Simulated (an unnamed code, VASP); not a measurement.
**RbBrF4 in two plane-wave programs**

One calculation is typed for both programs; each brings its own data sets. How far apart do they land? The cell is taken from a series of runs on this material, whose earlier steps may have relaxed, scaled, displaced or heated it; both programs get it as it stands.

Main program and level: unnamed code; plane waves, with VASP 6.6.1 beside it; HSE06.

## Step 1: Set-up

The cell holds 12 atoms: 8 F, 2 Rb and 2 Br. Cell: a = 7.157 Å, b = 7.157 Å, c = 28.500 Å, α = 90.0°, β = 90.0°, γ = 90.0°. It derives from RbBrF4. Vacuum lies along c.

## Step 2: unnamed code: single point, HSE06

The unnamed code runs on its default PAW (the set named soft_2) files.

A single point takes one fixed geometry, so differences don't come from the geometry; what else differs is listed under the comparison.

Input file input.yaml:

```yaml
crystal:
  lattice:
    - [7.1571801264, 0.0, 0.0]
    - [0.0, 7.1571801264, 0.0]
    - [0.0, 0.0, 28.5]
  atoms:
    - { symbol: F, position: [0.9767126762, 0.2443116762, 0.45385248] }
    - { symbol: F, position: [0.7556883238, 0.7443116762, 0.45385248] }
    - { symbol: F, position: [0.2556883238, 0.5232873238, 0.45385248] }
    - { symbol: F, position: [0.4767126762, 0.0232873238, 0.45385248] }
    - { symbol: Rb, position: [0.1162005, 0.8837995, 0.5] }
    - { symbol: Rb, position: [0.6162005, 0.3837995, 0.5] }
    - { symbol: Br, position: [0.1162005, 0.3837995, 0.5] }
    - { symbol: Br, position: [0.6162005, 0.8837995, 0.5] }
    - { symbol: F, position: [0.2556883238, 0.5232873238, 0.54614752] }
    - { symbol: F, position: [0.4767126762, 0.0232873238, 0.54614752] }
    - { symbol: F, position: [0.7556883238, 0.7443116762, 0.54614752] }
    - { symbol: F, position: [0.9767126762, 0.2443116762, 0.54614752] }
  periodic: [true, true, false]
kpoints:
  mp_grid: { grid: [2, 2, 1] }
  band_path:
    path: [[0.0, 0.0, 0.0], [0.5, 0.0, 0.0], [0.5, 0.5, 0.0], [0.0, 0.5, 0.0]]
    npoints: 1
hamiltonian:
  xc: hse06
scf:
  occupations: { method: fixed }
  n_extra_bands: 8
output:
  eigenvalues: true
```

Command:

```bash
dft run input.yaml --threads 4 --pin off --max-ram 17510MiB --backend cpu --events-out ev --progress --plain --runs-dir out
```

Numbers of over 12 decimals in the logs are rounded to 6 here.

The log of the run:

```text
scf.n_extra_bands = 8 over 44 filled bands (N_el = 88.0): the run solves 52 bands
Engine: dft, aarch64-unknown-linux-gnu
Pseudopotentials: kind: paw
Pseudopotential: F, paw, valence charge 7, recommended cutoff 420 eV (normal), F.paw
Pseudopotential: Rb, paw, valence charge 9, recommended cutoff 420 eV (normal), Rb.paw
Pseudopotential: Br, paw, valence charge 7, recommended cutoff 420 eV (normal), Br.paw
Functional definition: HSE06
  parameter a = 0.25
  parameter omega = 0.11/bohr
  exchange = pbe_x - a*pbe_x_sr(omega) + a*exact_x_sr(omega)
  correlation = pbe_c
davidson cushion auto → on  (no smearing: the cushion is to keep the highest requested band from converging to the state above it; pin scf.eigensolver.cushion to override)
Crystal: 12 atoms, lattice volume = 1459.919 Å³
Basis set: ecut = 420 eV, 28459 PW (Γ)
Bands: 52, of which v1, the nominal top of the filled ones, is band 44 counted from 1 (43 counted from 0)
Symmetry: 16 space group operations
Space group: P4/mbm (ITA 127), of the structure as read, at distance tolerance 1.1e-4 Å
k-points: 3 of 4
Non-local potential: F, projectors of the file, l = 0: 2, l = 1: 2, l = 2: 1
Non-local potential: Rb, projectors of the file, l = 0: 3, l = 1: 2, l = 2: 2
Non-local potential: Br, projectors of the file, l = 0: 2, l = 1: 2, l = 2: 2
PAW form: soft (Blöchl's): semilocal exchange-correlation on the pseudo side does not see the compensation charge
PAW frozen core: F, regenerated for the run's functional, and the local potential with it (the file was generated under x = pbe(κ = 0.804, μ = 0.219515), c = pbe(β = 0.066725))
PAW frozen core: Rb, regenerated for the run's functional, and the local potential with it (the file was generated under x = pbe(κ = 0.804, μ = 0.219515), c = pbe(β = 0.066725))
PAW frozen core: Br, regenerated for the run's functional, and the local potential with it (the file was generated under x = pbe(κ = 0.804, μ = 0.219515), c = pbe(β = 0.066725))
PAW one-centre angular grid: F, 110 points (default); XC on 64 Gauss nodes
PAW one-centre angular grid: Rb, 110 points (default); XC on 64 Gauss nodes
PAW one-centre angular grid: Br, 110 points (default); XC on 64 Gauss nodes
Initial density: superposition of atomic densities (neutral atoms: chi_scale 0, normalization atom), corrected by the library's trained network
Initial wavefunctions: pseudopotential atomic-orbital guess
Functional: x = pbe(κ = 0.804, μ = 0.219515), c = pbe(β = 0.066725), warm-up for x = pbe(κ = 0.804, μ = 0.219515) + 0.25 (exact − pbe) at short range (hse, ω = 0.207870 Å⁻¹), c = pbe(β = 0.066725); HSE06 as pw.x's `hse` composes it (authors' and Libxc's form: `xc: wpbeh`)
SCF iter   1: F=—  HF=-18564.851154 eV  |F-HF|=—  |Δ(HF+E_count)|=         —  Δρ=6.32e-4  dr2=9.39e-3  ethr=1.77e-3  ⟨swp⟩=18.0  Hψ=827  notcnv=0
preconditioner: auto → none  [insulator: Δε(μ)=3.558 eV  Ē_g=10.173 eV  n_scr=110 (ndim 8)  ℏωp=8.0 eV  f_vac=0.820]
SCF iter   2: F=—  HF=-18564.864807 eV  |F-HF|=—  |Δ(HF+E_count)|=   1.37e-2  Δρ=4.60e-4  dr2=3.67e-3  ethr=1.07e-5  ⟨swp⟩=7.7  Hψ=666  notcnv=0  defer=3
SCF iter   3: F=—  HF=-18564.865932 eV  |F-HF|=—  |Δ(HF+E_count)|=   1.12e-3  Δρ=4.38e-4  dr2=1.98e-3  ethr=4.17e-6  ⟨swp⟩=5.3  Hψ=502  notcnv=0  defer=8
iter 4 solved again at ethr=1.18e-7 eV; its pass at ethr=2.25e-6 eV (dr2=1.04e-4 eV) is discarded
SCF iter   4: F=-18564.866657 eV  HF=-18564.866178 eV  |F-HF|=4.79e-4  |Δ(HF+E_count)|=   2.46e-4  Δρ=8.51e-5  dr2=7.93e-5  ethr=1.18e-7  ⟨swp⟩=5.0  Hψ=855  notcnv=0  defer=9
eigensolver tolerance schedule: the retry pair's looser diagonalisation over-reported the residual by 0.31 of it (diagonalisation noise at 0.33 of the residual, at the tolerance the schedule requests for it); recorded, not acted on — ethr = c·dr2/N_el stays at c = 1.0e-1
SCF 1 stopped early in 4 iterations: F = -18564.866657 eV  dr2 = 7.93e-5
  greatest PAW one-centre occupation: 0.973 electrons in one spin orbital (limit 2), on the Rb atom at site 5 (counted from 0), in its partial waves of l = 0
Initial density: handed on by an earlier stage of this run
Initial wavefunctions: those handed on with the density
Functional: x = pbe(κ = 0.804, μ = 0.219515) + 0.25 (exact − pbe) at short range (hse, ω = 0.207870 Å⁻¹), c = pbe(β = 0.066725); HSE06 as pw.x's `hse` composes it (authors' and Libxc's form: `xc: wpbeh`)
Exchange kernel: α = 0.2500, screened, ω = 0.2079 Å⁻¹, Wigner–Seitz truncation, v(0) = 1029.4090 eV·Å³, q-mesh 2×2×1, nearest image of the exchange supercell L = 14.31 Å, pair-density grid 48×48×192, without the augmentation charges, whose exchange is taken in its separable form by FFT convolution over the k-point mesh (the finest that the files' search goes to)
Frozen-core exchange: fock
SCF iter   1: F=—  HF=-18569.972650 eV  |F-HF|=—  |Δ(HF+E_count)|=         —  Δρ=4.06e-3  dr2=3.28e-1  ethr=9.01e-7  ⟨swp⟩=14.3  Hψ=947  notcnv=0
preconditioner: auto → none  [insulator: Δε(μ)=5.329 eV  Ē_g=12.229 eV  n_scr=110 (ndim 8)  ℏωp=8.0 eV  f_vac=0.820]
SCF iter   2: F=—  HF=-18569.900096 eV  |F-HF|=—  |Δ(HF+E_count)|=   7.26e-2  Δρ=3.27e-3  dr2=1.07e-1  ethr=9.01e-7  ⟨swp⟩=8.0  Hψ=795  notcnv=0
SCF iter   3: F=—  HF=-18569.876228 eV  |F-HF|=—  |Δ(HF+E_count)|=   2.39e-2  Δρ=9.24e-4  dr2=9.10e-3  ethr=9.01e-7  ⟨swp⟩=6.0  Hψ=669  notcnv=0
SCF iter   4: F=—  HF=-18569.910521 eV  |F-HF|=—  |Δ(HF+E_count)|=   3.43e-2  Δρ=4.59e-4  dr2=3.04e-3  ethr=9.01e-7  ⟨swp⟩=5.7  Hψ=635  notcnv=0  defer=2
SCF iter   5: F=—  HF=-18569.909595 eV  |F-HF|=—  |Δ(HF+E_count)|=   9.26e-4  Δρ=5.75e-5  dr2=5.98e-5  ethr=9.01e-7  ⟨swp⟩=5.3  Hψ=476  notcnv=0  defer=4
SCF iter   6: F=-18569.909953 eV  HF=-18569.909959 eV  |F-HF|=6.13e-6  |Δ(HF+E_count)|=   3.64e-4  Δρ=4.61e-5  dr2=1.27e-5  ethr=2.75e-8  ⟨swp⟩=5.3  Hψ=599  notcnv=0  defer=4
SCF 2 stopped early in 6 iterations: F = -18569.909953 eV  dr2 = 1.27e-5
  greatest PAW one-centre occupation: 0.972 electrons in one spin orbital (limit 2), on the Rb atom at site 5 (counted from 0), in its partial waves of l = 0
hybrid outer 1: dexx = +4.100e-2 eV, tail = 7.10e-5 eV
Exchange kernel: α = 0.2500, screened, ω = 0.2079 Å⁻¹, Wigner–Seitz truncation, v(0) = 1029.4090 eV·Å³, q-mesh 2×2×1, nearest image of the exchange supercell L = 14.31 Å, pair-density grid 48×48×192, without the augmentation charges, whose exchange is taken in its separable form by FFT convolution over the k-point mesh (the finest that the files' search goes to)
Frozen-core exchange: fock
SCF iter   1: F=—  HF=-18569.910241 eV  |F-HF|=—  |Δ(HF+E_count)|=         —  Δρ=1.74e-5  dr2=2.24e-6  ethr=4.03e-7  ⟨swp⟩=3.3  Hψ=369  notcnv=0
preconditioner: auto → none  [insulator: Δε(μ)=5.355 eV  Ē_g=12.116 eV  n_scr=110 (ndim 8)  ℏωp=8.0 eV  f_vac=0.823]
SCF iter   2: F=—  HF=-18569.910241 eV  |F-HF|=—  |Δ(HF+E_count)|=   2.15e-8  Δρ=8.10e-6  dr2=3.16e-7  ethr=2.04e-9  ⟨swp⟩=5.0  Hψ=536  notcnv=0  defer=8
SCF iter   3: F=—  HF=-18569.910241 eV  |F-HF|=—  |Δ(HF+E_count)|=   6.49e-8  Δρ=4.93e-6  dr2=1.95e-7  ethr=3.05e-10  ⟨swp⟩=5.3  Hψ=553  notcnv=0  defer=4
SCF iter   4: F=-18569.910241 eV  HF=-18569.910241 eV  |F-HF|=2.79e-8  |Δ(HF+E_count)|=   5.00e-8  Δρ=2.10e-6  dr2=7.90e-8  ethr=1.68e-10  ⟨swp⟩=5.0  Hψ=388  notcnv=0  defer=1
SCF 3 converged in 4 iterations: F = -18569.910241 eV  dr2 = 7.90e-8
hybrid outer 2: dexx = +5.750e-7 eV, tail = 1.77e-7 eV, Δε = 2.41e-3 eV (about 1.55e-4 eV left of the loop's levels)
NSCF: frozen V_eff on 4 k-points
hybrid SCF converged: 2 outer / 10 inner (+4 warm-up), last move |dexx| = 5.75e-7 eV, tail = 1.77e-7 eV
Stability not checked: this state was not tested for a lower state beside it, because the functional holds exact exchange (a hybrid, or Hartree-Fock), whose exchange loop this test does not read (fock_operator; see scf.lower_state_search)
Free energy (F): -18569.910241 eV
Frozen-core exchange: fock
Harris-Foulkes:  -18569.910241 eV  (|F-HF|=2.79e-8)
Internal energy: -18569.910241 eV  (E = F + TS)
E sigma→0 (E₀):  -18569.910241 eV
Fermi energy:    -9.514815 eV
--- Per-component energies (eV) ---
  E_band       = -1611.114969
  E_kinetic    = 2295.286581
  E_local      = -86861.656411  (includes V_loc(G=0)·N_el)
  E_nonlocal   = 1059.656626
  E_hartree    = 41995.820121
  E_xc         = -1129.161444
  E_vxc        = -1025.098006  (∫ρ·V_xc dr)
  E_exx        = -274.918872  (= α·E_x^exact, valence–valence)
  E_paw        = -11353.935559  (= ΣΔE_a)
  E_vpaw       = -521.134123  (= ΣTr[D̂ρ^β])
  E_aug_tail   = 0.016200  (compensation charges beyond the density's cutoff)
  E_ewald      = 35700.688740
  E_core_change = -1.706223  (= ΣΔE_core)
  E_smearing   = -0.000000  (= −TS)
  E_closure    = -0.000000  (closes the sum)
  Σ components = -18569.910241   (vs F -18569.910241, Δ=3.64e-12)
--- Band table (eV) ---
  k-point 0: bands = [... 40 lower, -10.3561, -10.2260, -9.5148, -9.5148, -4.1604, -3.7553, -3.4585, -3.4585, ... 4 higher]
  k-point 1: bands = [... 40 lower, -10.2793, -10.2793, -9.5293, -9.5293, -3.9729, -3.9729, -3.5239, -3.5239, ... 4 higher]
  k-point 2: bands = [... 40 lower, -10.2759, -10.2759, -9.5404, -9.5404, -3.9855, -3.9855, -3.5692, -3.5692, ... 4 higher]
  the weakly bound empty levels are not read free of the cell's end (exact_exchange)
```

Elapsed: 8.1 min, on 4 threads of Arm Neoverse V1, shared host; peak memory 3.6 GiB.

In the SCF lines HF is the Harris–Foulkes energy and dr2 the Hartree energy of the density residual, in eV; the loop may stop once dr2 is under the threshold and the program's other checks hold. Hψ counts applications of the Hamiltonian.

(Part 1 of 2 ends here.)

[Lines on the potential files, build, host, timing and source positions are cut from VASP's logs without a mark.]

[Logs are printed without paths, hosts, clocks, repeated set-up lines and the standing remarks that a program may print on its own settings, such as how far it seeks lower states.]

[Hosts, paths, dates, database ids (printed as entryN), source tags and the programs' standing remarks are cut or masked in the printed files.]

[VASP runs that did not converge can be left out without a line of their own.]
